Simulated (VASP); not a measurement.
# BaGaBO3F2 (P6_3/m) in VASP: electric field gradients with r2SCAN

Aim: the electric field gradients of BaGaBO3F2 with r2SCAN.

All numbers are computed with VASP 6.6.1; they aren't measurements. Logs are shortened: lines on timing, memory, paths and dates and some standing lists are left out, and cuts for length are marked.

## 1. The cell of the first run

Symmetry: P6_3/m, No. 176, hexagonal system. The conventional cell has a = 4.948 Å, b = 4.948 Å, c = 9.866 Å, α = 90.00°, β = 90.00°, γ = 120.00°. Within 3.8 Å of Ba (site symmetry -3) lie 6 F at 2.90 Å and 6 O at 3.01 Å and 6 Ga at 3.77 Å and 6 B at 3.77 Å. Within 2.5 Å of Ga (site symmetry -6) lie 3 O at 1.88 Å and 2 F at 2.00 Å. B (site symmetry -6) has 3 O at 1.38 Å within 1.8 Å. O (site symmetry m) has 1 B at 1.38 Å within 1.8 Å. Within 2.6 Å of F (site symmetry 3) lie 1 Ga at 2.00 Å.

## 2. Electric field gradients, r2SCAN

POSCAR reads:

```
BaGaBO3F2
1.0
    4.9478238799      0.0000000000      0.0000000000
   -2.4739119399      4.2849411734      0.0000000000
    0.0000000000      0.0000000000      9.8662230000
Ba Ga B O F
2 2 2 6 4
Direct
    0.0000000000      0.0000000000      0.0000000000
    0.0000000000      0.0000000000      0.5000000000
    0.3333333333      0.6666666667      0.2500000000
    0.6666666667      0.3333333333      0.7500000000
    0.6666666667      0.3333333333      0.2500000000
    0.3333333333      0.6666666667      0.7500000000
    0.9344780000      0.6233430000      0.2500000000
    0.6888650000      0.0655220000      0.2500000000
    0.6233430000      0.6888650000      0.7500000000
    0.3111350000      0.9344780000      0.7500000000
    0.3766570000      0.3111350000      0.2500000000
    0.0655220000      0.3766570000      0.7500000000
    0.3333333333      0.6666666667      0.4522510000
    0.6666666667      0.3333333333      0.9522510000
    0.3333333333      0.6666666667      0.0477490000
    0.6666666667      0.3333333333      0.5477490000
```

INCAR.step1 reads:

```
PREC = Accurate
ENCUT = 520
ISMEAR = -1
SIGMA = 0.02
LREAL = Auto
LASPH = T
NELM = 100
NBANDS = 72
GGA = PE
ALGO = Normal
EDIFF = 1E-4
LWAVE = T
LCHARG = F
```

INCAR.step2 reads:

```
PREC = Accurate
ENCUT = 520
EDIFF = 1E-8
ISMEAR = -1
SIGMA = 0.02
LREAL = Auto
LASPH = T
NELM = 100
ALGO = Normal
ISIF = 2
LWAVE = F
LCHARG = F
METAGGA = R2SCAN
LMIXTAU = T
LEFG = T
NBANDS = 72
ISTART = 1
```

KPOINTS reads:

```
Automatic mesh
0
Gamma
  5 5 2
```

Potentials or basis: VASP PAW PBE potentials, release 64 (Ba_sv, Ga_d, B, O, F).

On the command line:

```sh
$ cat potpaw_PBE.64/Ba_sv/POTCAR potpaw_PBE.64/Ga_d/POTCAR potpaw_PBE.64/B/POTCAR potpaw_PBE.64/O/POTCAR potpaw_PBE.64/F/POTCAR > POTCAR
$ cp INCAR.step1 INCAR
$ mpirun -np 1 vasp_std > vasp.out
$ cp INCAR.step2 INCAR
$ mpirun -np 1 vasp_std > vasp.out
```

OUTCAR:

```text
PREC = Accurate
   ENCUT = 520
   EDIFF = 1E-8
   ISMEAR = -1
   LREAL = Auto
   LASPH = T
   NELM = 100
   ISIF = 2
   METAGGA = R2SCAN
   ISTART = 1

 ion  position               nearest neighbor table
   1  0.000  0.000  0.000-  14 2.90  15 2.90  15 2.90  14 2.90  14 2.90  15 2.90   7 3.01  12 3.01
                            10 3.01   8 3.01  11 3.01   9 3.01   3 3.77   4 3.77   3 3.77   4 3.77
   2  0.000  0.000  0.500-  13 2.90  16 2.90  13 2.90  16 2.90  16 2.90  13 2.90   7 3.01  12 3.01
                            10 3.01   8 3.01  11 3.01   9 3.01   3 3.77   4 3.77   3 3.77   4 3.77
   3  0.333  0.667  0.250-   7 1.88   8 1.88  11 1.88  13 2.00  15 2.00   2 3.77   1 3.77   1 3.77
                             2 3.77   2 3.77   1 3.77
   4  0.667  0.333  0.750-  12 1.88  10 1.88   9 1.88  14 2.00  16 2.00   2 3.77   1 3.77   2 3.77
                             1 3.77   1 3.77   2 3.77
   5  0.667  0.333  0.250-   8 1.38   7 1.38  11 1.38
   6  0.333  0.667  0.750-  10 1.38  12 1.38   9 1.38
   7  0.934  0.623  0.250-   5 1.38   3 1.88   1 3.01   2 3.01
   8  0.689  0.066  0.250-   5 1.38   3 1.88   1 3.01   2 3.01
   9  0.623  0.689  0.750-   6 1.38   4 1.88   1 3.01   2 3.01
  10  0.311  0.934  0.750-   6 1.38   4 1.88   1 3.01   2 3.01
  11  0.377  0.311  0.250-   5 1.38   3 1.88   1 3.01   2 3.01
  12  0.066  0.377  0.750-   6 1.38   4 1.88   1 3.01   2 3.01
  13  0.333  0.667  0.452-   3 2.00   2 2.90   2 2.90   2 2.90
  14  0.667  0.333  0.952-   4 2.00   1 2.90   1 2.90   1 2.90
  15  0.333  0.667  0.048-   3 2.00   1 2.90   1 2.90   1 2.90
  16  0.667  0.333  0.548-   4 2.00   2 2.90   2 2.90   2 2.90

  LATTYP: Found a hexagonal cell.
 ALAT       =     4.9478238799
 C/A-ratio  =     1.9940529897

  Lattice vectors:

 A1 = (   4.9478238799,   0.0000000000,   0.0000000000)
 A2 = (  -2.4739119399,   4.2849411734,   0.0000000000)
 A3 = (   0.0000000000,   0.0000000000,   9.8662230000)

Analysis of symmetry for initial positions (statically):
=====================================================================
 Subroutine PRICEL returns:
 Original cell was already a primitive cell.

 Routine SETGRP: Setting up the symmetry group for a
 hexagonal supercell.

 Subroutine GETGRP returns: Found 12 space group operations
 (whereof  6 operations were pure point group operations)
 out of a pool of 24 trial point group operations.

The static configuration has the point symmetry S_6 .
 The point group associated with its full space group is C_6h.

Analysis of symmetry for dynamics (positions and initial velocities):
=====================================================================
 Subroutine PRICEL returns:
 Original cell was already a primitive cell.

 Routine SETGRP: Setting up the symmetry group for a
 hexagonal supercell.

 Subroutine GETGRP returns: Found 12 space group operations
 (whereof  6 operations were pure point group operations)
 out of a pool of 24 trial point group operations.

The dynamic configuration has the point symmetry S_6 .
 The point group associated with its full space group is C_6h.

 Subroutine INISYM returns: Found 12 space group operations
 (whereof  6 operations are pure point group operations),
 and found     1 'primitive' translations

----------------------------------------------------------------------------------------

                                     Primitive cell

  volume of cell :     209.1751

  direct lattice vectors                    reciprocal lattice vectors
     4.947823880  0.000000000  0.000000000     0.202109053  0.116687716  0.000000000
    -2.473911940  4.284941173  0.000000000     0.000000000  0.233375433  0.000000000
     0.000000000  0.000000000  9.866223000     0.000000000  0.000000000  0.101355909

  length of vectors
     4.947823880  4.947823880  9.866223000     0.233375433  0.233375433  0.101355909

  position of ions in fractional coordinates (direct lattice)
     0.000000000  0.000000000  0.000000000
     0.000000000  0.000000000  0.500000000
     0.333333333  0.666666667  0.250000000
     0.666666667  0.333333333  0.750000000
     0.666666667  0.333333333  0.250000000
     0.333333333  0.666666667  0.750000000
[... 96 lines left out ...]
   PSTRESS=    0.0 pullay stress
   NELECT =     116.0000    total number of electrons
   NUPDOWN=      -1.0000    fix difference up-down
   EMIN   =  10.00;   EMAX   =-10.00  energy-range for DOS
   EFERMI =   0.00;   METHOD = LEGACY
   ISMEAR =    -1;   SIGMA  =   0.02  broadening in eV -4-tet -1-fermi 0-gaus
   EFERMI_NEDOS =   21; number of points for ismear=-14 and -15
   IALGO  =     38    algorithm
   IMIX   =      4    mixing-type and parameters
     AMIX     =   0.40;   BMIX     =  1.00
     AMIX_MAG =   1.60;   BMIX_MAG =  1.00
  volume/ion in A,a.u.               =      13.07        88.22
  Fermi-wavevector in a.u.,A,eV,Ry     =   1.345006  2.541692 24.613491  1.809041
  Thomas-Fermi vector in A             =   2.472954
   LORBIT       =      0    0 simple, 1 ext, 2 COOP (PROOUT), +10 PAW based schemes
   METAGGA = R2SCAN    functional components
   LHFCALC =     F    Hartree Fock is set to
   AEXX    =    0.0000 exact exchange contribution
   IVDW    =     0    specifies the selected vdW correction
   LEPSILON=     F    determine dielectric tensor
   LRPA    =     F    only Hartree local field effects (RPA)
 non-spin polarized calculation
  energy-cutoff  :      520.00
  volume of cell :      209.18
 maximum number of plane-waves:      5650
 NGX is ok and might be reduce to    40
   NGX = 19   NGY = 19   NGZ = 37

 number of electron     115.9999967 magnetization

 Free energy of the ion-electron system (eV)
  ---------------------------------------------------
  ext. energy  EPLUGINS =         0.00000000
  ---------------------------------------------------
  free energy    TOTEN  =      -187.26725341 eV

  energy without entropy =     -187.26725341  energy(sigma->0) =     -187.26725341

 E-fermi :   0.7910     XC(G=0): -10.6958

 val. band max:        0.2438003062   @ k =   0.4000   0.2000   0.0000
 cond. band min:       5.8759853848   @ k =   0.0000   0.0000   0.0000
 fundamental gap:      5.6321850786
 Fermi energy:         0.7909517247

 k-point     1 :       0.0000    0.0000    0.0000
  band No.  band energies     occupation
      1     -24.8517      2.00000
      2     -24.8351      2.00000
      3     -21.7945      2.00000
      4     -21.7053      2.00000
      5     -21.6876      2.00000
      6     -21.5990      2.00000
[... 719 lines left out ...]
     69       9.7119      0.00000
     70       9.7119      0.00000
 [bands above 70 left out]

------------------------ aborting loop because EDIFF is reached ----------------------------------------

  FORCE on cell =-STRESS in cart. coord.  units (eV):
  Direction    XX          YY          ZZ          XY          YZ          ZX
  --------------------------------------------------------------------------------------
  -------------------------------------------------------------------------------------
  Total       -5.2629517     -5.2629517     -4.9313910      0.0000297      0.0000000      0.0000000
  in kB      -40.3115913    -40.3115913    -37.7720011      0.0002273      0.0000000      0.0000000
  external PRESSURE =     -39.4650612 kB  Pullay stress =       0.0000000 kB

 VOLUME and BASIS-vectors are now :
 -----------------------------------------------------------------------------
  energy-cutoff  :      520.00
  volume of cell :      209.18
      direct lattice vectors                 reciprocal lattice vectors
     4.947823880  0.000000000  0.000000000     0.202109053  0.116687716  0.000000000
    -2.473911940  4.284941173  0.000000000     0.000000000  0.233375433  0.000000000
     0.000000000  0.000000000  9.866223000     0.000000000  0.000000000  0.101355909

 POSITION                                       TOTAL-FORCE (eV/Angst)
 -----------------------------------------------------------------------------------
      0.00000      0.00000      0.00000         0.000000     -0.000000      0.000000
      0.00000      0.00000      4.93311         0.000000     -0.000000      0.000000
     -0.00000      2.85663      2.46656         0.000000     -0.000000     -0.000000
      2.47391      1.42831      7.39967         0.000000     -0.000000      0.000000
      2.47391      1.42831      2.46656         0.000000     -0.000000      0.000000
     -0.00000      2.85663      7.39967         0.000000     -0.000000      0.000000
[... 8 lines left out ...]
     -0.00000      2.85663      0.47110         0.000000     -0.000000      0.217638
      2.47391      1.42831      5.40421         0.000000     -0.000000      0.217638
 -----------------------------------------------------------------------------------
    total drift:                               -0.000000      0.000000      0.000000

  FREE ENERGIE OF THE ION-ELECTRON SYSTEM (eV)
  ---------------------------------------------------
  free  energy   TOTEN  =      -187.2672534128 eV

  energy  without entropy=     -187.2672534128  energy(sigma->0) =     -187.26725341

 Electric field gradients (V/A^2)
---------------------------------------------------------------------
 ion       V_xx      V_yy      V_zz      V_xy      V_xz      V_yz
---------------------------------------------------------------------
   1       0.328     0.327    -0.655    -0.000     0.000    -0.000
   2       0.328     0.327    -0.655    -0.000    -0.000     0.000
   3     -30.294   -30.296    60.590    -0.002     0.000    -0.000
   4     -30.294   -30.296    60.590    -0.002    -0.000     0.000
   5     -16.842   -16.842    33.684     0.000    -0.000     0.000
   6     -16.842   -16.842    33.684     0.000    -0.000     0.000
[... 8 lines left out ...]
  15     -31.476   -31.475    62.952     0.001     0.000    -0.000
  16     -31.476   -31.475    62.952     0.001    -0.000     0.000
---------------------------------------------------------------------

 Electric field gradients after diagonalization (V/A^2)
 (convention: |V_zz| > |V_xx| > |V_yy|)
----------------------------------------------------------------------
 ion       V_xx      V_yy      V_zz     asymmetry (V_yy - V_xx)/ V_zz
----------------------------------------------------------------------
   1       0.328     0.327    -0.655       0.001
   2       0.328     0.327    -0.655       0.001
   3     -30.297   -30.293    60.590       0.000
   4     -30.297   -30.293    60.590       0.000
   5     -16.842   -16.842    33.684       0.000
   6     -16.842   -16.842    33.684       0.000
[... 8 lines left out ...]
  15     -31.476   -31.475    62.952       0.000
  16     -31.476   -31.475    62.952       0.000
----------------------------------------------------------------------

           NMR quadrupolar parameters

 Cq : quadrupolar parameter    Cq=e*Q*V_zz/h
 eta: asymmetry parameters     (V_yy - V_xx)/ V_zz
 Q  : nuclear electric quadrupole moment in mb (millibarn)
----------------------------------------------------------------------
 ion       Cq(MHz)       eta       Q (mb)
----------------------------------------------------------------------
   1      -0.002       0.001       1.000
   2      -0.002       0.001       1.000
   3       0.147       0.000       1.000
   4       0.147       0.000       1.000
   5       0.081       0.000       1.000
   6       0.081       0.000       1.000
[... 8 lines left out ...]
  15       0.152       0.000       1.000
  16       0.152       0.000       1.000
----------------------------------------------------------------------
```

It took 9.3 min on 1 thread of Intel Xeon 6975P-C (Granite Rapids), shared host; peak memory 0.44 GiB.

What came out:

```
Free energy            : -187.2673 eV
Pressure               : -3.9 GPa
Largest force          : 0.235 eV/Å
Band gap on the k mesh : 5.63 eV, indirect (least direct gap 5.98 eV)
```

Forces in eV/Å, atoms in the order of the input:
```
Ba   0.000  0.000  0.000
Ba   0.000  0.000  0.000
Ga   0.000  0.000  0.000
Ga   0.000  0.000  0.000
B    0.000  0.000  0.000
B    0.000  0.000  0.000
O    0.097 -0.214  0.000
O   -0.234  0.023  0.000
O   -0.137 -0.191  0.000
O    0.234 -0.023  0.000
O    0.137  0.191  0.000
O   -0.097  0.214  0.000
F    0.000  0.000 -0.218
F    0.000  0.000 -0.218
F    0.000  0.000  0.218
F    0.000  0.000  0.218
```

Electric field gradients, principal values (V/Å²):
| atom | least | middle | greatest (by size) |
| --- | --- | --- | --- |
| 1 Ba | 0.327 | 0.328 | -0.655 |
| 2 Ba | 0.327 | 0.328 | -0.655 |
| 3 Ga | -30.293 | -30.297 | 60.590 |
| 4 Ga | -30.293 | -30.297 | 60.590 |
| 5 B | -16.842 | -16.842 | 33.684 |
| 6 B | -16.842 | -16.842 | 33.684 |
| 7 O | -34.755 | -37.505 | 72.260 |
| 8 O | -34.753 | -37.506 | 72.259 |
| 9 O | -34.749 | -37.506 | 72.254 |
| 10 O | -34.753 | -37.506 | 72.259 |
| 11 O | -34.749 | -37.506 | 72.254 |
| 12 O | -34.755 | -37.505 | 72.260 |
| 13 F | -31.475 | -31.476 | 62.952 |
| 14 F | -31.475 | -31.476 | 62.952 |
| 15 F | -31.475 | -31.476 | 62.952 |
| 16 F | -31.475 | -31.476 | 62.952 |

Caveat: without QUAD_EFG the Cq values of the log hold for a quadrupole moment of 1 mb, not for the nuclei; the PAW data sets were made with another functional, which shifts forces and pressure a little; spin-orbit coupling is left out, which moves the levels of the heavy elements.
